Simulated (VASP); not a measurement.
# CaS (Oldhamite) (Fm-3m) in VASP: single point with LDA

Aim: the single point of CaS (Oldhamite) with LDA.

Everything below comes from runs of VASP 6.6.1. Logs are shortened: lines on timing, memory, paths and dates and some standing lists are left out, and cuts for length are marked.

### Step 1. The cell of the first run

Symmetry: Fm-3m, No. 225, cubic system. Conventional cell: a = 5.686 Å, b = 5.686 Å, c = 5.686 Å, α = 90.00°, β = 90.00°, γ = 90.00°. Within 3.7 Å of Ca (site symmetry m-3m) lie 6 S at 2.84 Å. Within 3.7 Å of S (site symmetry m-3m) lie 6 Ca at 2.84 Å.

### Step 2. Single point, LDA

Contents of INCAR:

```
PREC = Accurate
ENCUT = 500
EDIFF = 1E-6
ISMEAR = 0
SIGMA = 0.1
LREAL = F
LASPH = T
NELM = 120
ALGO = Normal
ISIF = 2
LWAVE = F
LCHARG = F
GGA = CA
NBANDS = 15
GGA_COMPAT = F
```

Contents of KPOINTS:

```
regular mesh
0
Gamma
  6 6 6
```

Contents of POSCAR:

```
CaS
1.0
    0.0000000000      2.8430000000      2.8430000000
    2.8430000000      0.0000000000      2.8430000000
    2.8430000000      2.8430000000      0.0000000000
Ca S
1 1
Direct
    0.0000000000      0.0000000000      0.0000000000
    0.5000000000      0.5000000000      0.5000000000
```

Potentials or basis: VASP PAW LDA potentials, release 64 (Ca_sv, S).

The run is started by

```sh
$ cat potpaw_LDA.64/Ca_sv/POTCAR potpaw_LDA.64/S/POTCAR > POTCAR
$ mpirun -np 1 vasp_std > vasp.out
```

OUTCAR:

```text
PREC = Accurate
   ENCUT = 500
   EDIFF = 1E-6
   ISMEAR = 0
   LREAL = F
   LASPH = T
   NELM = 120
   ISIF = 2
   GGA = CA

 ion  position               nearest neighbor table
   1  0.000  0.000  0.000-   2 2.84   2 2.84   2 2.84   2 2.84   2 2.84   2 2.84
   2  0.500  0.500  0.500-   1 2.84   1 2.84   1 2.84   1 2.84   1 2.84   1 2.84

  LATTYP: Found a face centered cubic cell.
 ALAT       =     5.6860000000

  Lattice vectors:

 A1 = (   0.0000000000,   2.8430000000,   2.8430000000)
 A2 = (   2.8430000000,   0.0000000000,   2.8430000000)
 A3 = (   2.8430000000,   2.8430000000,   0.0000000000)

Analysis of symmetry for initial positions (statically):
=====================================================================
 Subroutine PRICEL returns:
 Original cell was already a primitive cell.

 Routine SETGRP: Setting up the symmetry group for a
 face centered cubic supercell.

 Subroutine GETGRP returns: Found 48 space group operations
 (whereof 48 operations were pure point group operations)
 out of a pool of 48 trial point group operations.

The static configuration has the point symmetry O_h .

Analysis of symmetry for dynamics (positions and initial velocities):
=====================================================================
 Subroutine PRICEL returns:
 Original cell was already a primitive cell.

 Routine SETGRP: Setting up the symmetry group for a
 face centered cubic supercell.

 Subroutine GETGRP returns: Found 48 space group operations
 (whereof 48 operations were pure point group operations)
 out of a pool of 48 trial point group operations.

The dynamic configuration has the point symmetry O_h .

 Subroutine INISYM returns: Found 48 space group operations
 (whereof 48 operations are pure point group operations),
 and found     1 'primitive' translations

----------------------------------------------------------------------------------------

                                     Primitive cell

  volume of cell :      45.9579

  direct lattice vectors                    reciprocal lattice vectors
     0.000000000  2.843000000  2.843000000    -0.175870559  0.175870559  0.175870559
     2.843000000  0.000000000  2.843000000     0.175870559 -0.175870559  0.175870559
     2.843000000  2.843000000  0.000000000     0.175870559  0.175870559 -0.175870559

  length of vectors
     4.020609158  4.020609158  4.020609158     0.304616744  0.304616744  0.304616744
[... 80 lines left out ...]
   POTIM  = 0.5000    time-step for ionic-motion
   TEBEG  =    0.0;   TEEND  =   0.0 temperature during run
   PSTRESS=    0.0 pullay stress
   NELECT =      16.0000    total number of electrons
   NUPDOWN=      -1.0000    fix difference up-down
   EMIN   =  10.00;   EMAX   =-10.00  energy-range for DOS
   EFERMI =   0.00;   METHOD = LEGACY
   ISMEAR =     0;   SIGMA  =   0.10  broadening in eV -4-tet -1-fermi 0-gaus
   EFERMI_NEDOS =   21; number of points for ismear=-14 and -15
   IALGO  =     38    algorithm
   IMIX   =      4    mixing-type and parameters
     AMIX     =   0.40;   BMIX     =  1.00
     AMIX_MAG =   1.60;   BMIX_MAG =  1.00
  volume/ion in A,a.u.               =      22.98       155.07
  Fermi-wavevector in a.u.,A,eV,Ry     =   1.151670  2.176340 18.045996  1.326343
  Thomas-Fermi vector in A             =   2.288326
   LORBIT       =      0    0 simple, 1 ext, 2 COOP (PROOUT), +10 PAW based schemes
   GGA     = CA    functional components
   LHFCALC =     F    Hartree Fock is set to
   AEXX    =    0.0000 exact exchange contribution
   IVDW    =     0    specifies the selected vdW correction
   LEPSILON=     F    determine dielectric tensor
   LRPA    =     F    only Hartree local field effects (RPA)
 non-spin polarized calculation
 Gauss-broadening in eV      SIGMA  =   0.10
  energy-cutoff  :      500.00
  volume of cell :       45.96
 maximum number of plane-waves:      1211
 NGX is ok and might be reduce to    30
   NGX = 15   NGY = 15   NGZ = 15

 number of electron      16.0000004 magnetization

 Free energy of the ion-electron system (eV)
  ---------------------------------------------------
  ext. energy  EPLUGINS =         0.00000000
  ---------------------------------------------------
  free energy    TOTEN  =       -11.40120022 eV

  energy without entropy =      -11.40120022  energy(sigma->0) =      -11.40120022

 E-fermi :   3.1454     XC(G=0):  -9.7172

 val. band max:        2.5939106568   @ k =   0.0000   0.0000   0.0000
 cond. band min:       4.7233110523   @ k =   0.5000   0.5000   0.0000
 fundamental gap:      2.1294003955
 Fermi energy:         3.1454305093

 k-point     1 :       0.0000    0.0000    0.0000
  band No.  band energies     occupation
      1     -36.1297      2.00000
      2     -17.4083      2.00000
      3     -17.4083      2.00000
      4     -17.4083      2.00000
      5      -8.7143      2.00000
      6       2.5939      2.00000
      7       2.5939      2.00000
      8       2.5939      2.00000
      9       6.5060      0.00000
     10       6.5549      0.00000
     11       6.5549      0.00000
     12       6.5549      0.00000
     13       7.2001      0.00000
     14       7.2001      0.00000
[... 257 lines left out ...]
      2     -17.5218      2.00000
      3     -17.4814      2.00000
      4     -17.4695      2.00000
      5      -7.9768      2.00000
      6       0.4816      2.00000
      7       1.1436      2.00000
      8       1.1626      2.00000
      9       6.0741      0.00000
     10       8.3357      0.00000
     11       8.3378      0.00000
     12       8.9940      0.00000
     13       9.2402      0.00000
     14      10.2773      0.00000
     15      12.4561      0.00000

------------------------ aborting loop because EDIFF is reached ----------------------------------------

  FORCE on cell =-STRESS in cart. coord.  units (eV):
  Direction    XX          YY          ZZ          XY          YZ          ZX
  --------------------------------------------------------------------------------------
  -------------------------------------------------------------------------------------
  Total       -1.0437945     -1.0437945     -1.0437945      0.0000000      0.0000000     -0.0000000
  in kB      -36.3885736    -36.3885736    -36.3885736      0.0000000      0.0000000     -0.0000000
  external PRESSURE =     -36.3885736 kB  Pullay stress =       0.0000000 kB

 VOLUME and BASIS-vectors are now :
 -----------------------------------------------------------------------------
  energy-cutoff  :      500.00
  volume of cell :       45.96
      direct lattice vectors                 reciprocal lattice vectors
     0.000000000  2.843000000  2.843000000    -0.175870559  0.175870559  0.175870559
     2.843000000  0.000000000  2.843000000     0.175870559 -0.175870559  0.175870559
     2.843000000  2.843000000  0.000000000     0.175870559  0.175870559 -0.175870559

 POSITION                                       TOTAL-FORCE (eV/Angst)
 -----------------------------------------------------------------------------------
      0.00000      0.00000      0.00000         0.000000      0.000000     -0.000000
      2.84300      2.84300      2.84300         0.000000      0.000000      0.000000
 -----------------------------------------------------------------------------------
    total drift:                               -0.000000      0.000000      0.000000

  FREE ENERGIE OF THE ION-ELECTRON SYSTEM (eV)
  ---------------------------------------------------
  free  energy   TOTEN  =       -11.4012002153 eV

  energy  without entropy=      -11.4012002153  energy(sigma->0) =      -11.40120022
```

OSZICAR:

```text
N       E                     dE             d eps       ncg     rms          rms(c)
DAV:   1     0.109987149038E+03    0.10999E+03   -0.74708E+03   480   0.972E+02
DAV:   2    -0.666490937495E+01   -0.11665E+03   -0.11097E+03   606   0.250E+02
DAV:   3    -0.115033609784E+02   -0.48385E+01   -0.48022E+01   636   0.489E+01
DAV:   4    -0.117008444827E+02   -0.19748E+00   -0.19723E+00   706   0.911E+00
DAV:   5    -0.117023047456E+02   -0.14603E-02   -0.14602E-02   635   0.860E-01    0.516E+00
DAV:   6    -0.114321866474E+02    0.27012E+00   -0.38136E-01   599   0.326E+00    0.335E+00
DAV:   7    -0.114045274990E+02    0.27659E-01   -0.85078E-02   596   0.190E+00    0.165E+00
DAV:   8    -0.114014843107E+02    0.30432E-02   -0.13422E-02   599   0.100E+00    0.286E-01
DAV:   9    -0.114011551626E+02    0.32915E-03   -0.92904E-04   599   0.286E-01    0.885E-02
DAV:  10    -0.114011968448E+02   -0.41682E-04   -0.14579E-04   675   0.892E-02    0.174E-02
DAV:  11    -0.114012003088E+02   -0.34640E-05   -0.11761E-05   613   0.297E-02    0.344E-03
DAV:  12    -0.114012002153E+02    0.93437E-07   -0.41549E-07   409   0.662E-03
   1 F= -.11401200E+02 E0= -.11401200E+02  d E =-.483024E-16
```

Wall time 5.5 s (1 thread of Intel Xeon 6975P-C (Granite Rapids), shared host); peak memory 0.14 GiB.

Results:

- Free energy: -11.4012 eV
- Pressure: -3.6 GPa
- Band gap on the k mesh: 2.13 eV, indirect (least direct gap 2.95 eV)

Levels at points of the mesh, in eV from the valence-band top:
```csv
k point,band 6,band 7,band 8,band 9,band 10,band 11
"(0.00, 0.00, 0.00)",0.00,0.00,0.00,3.91,3.96,3.96
"(0.50, 0.00, 0.00)",-3.20,-1.21,-1.21,5.03,5.90,6.03
"(0.50, 0.50, 0.00)",-2.33,-0.82,-0.82,2.13,5.47,5.79
```
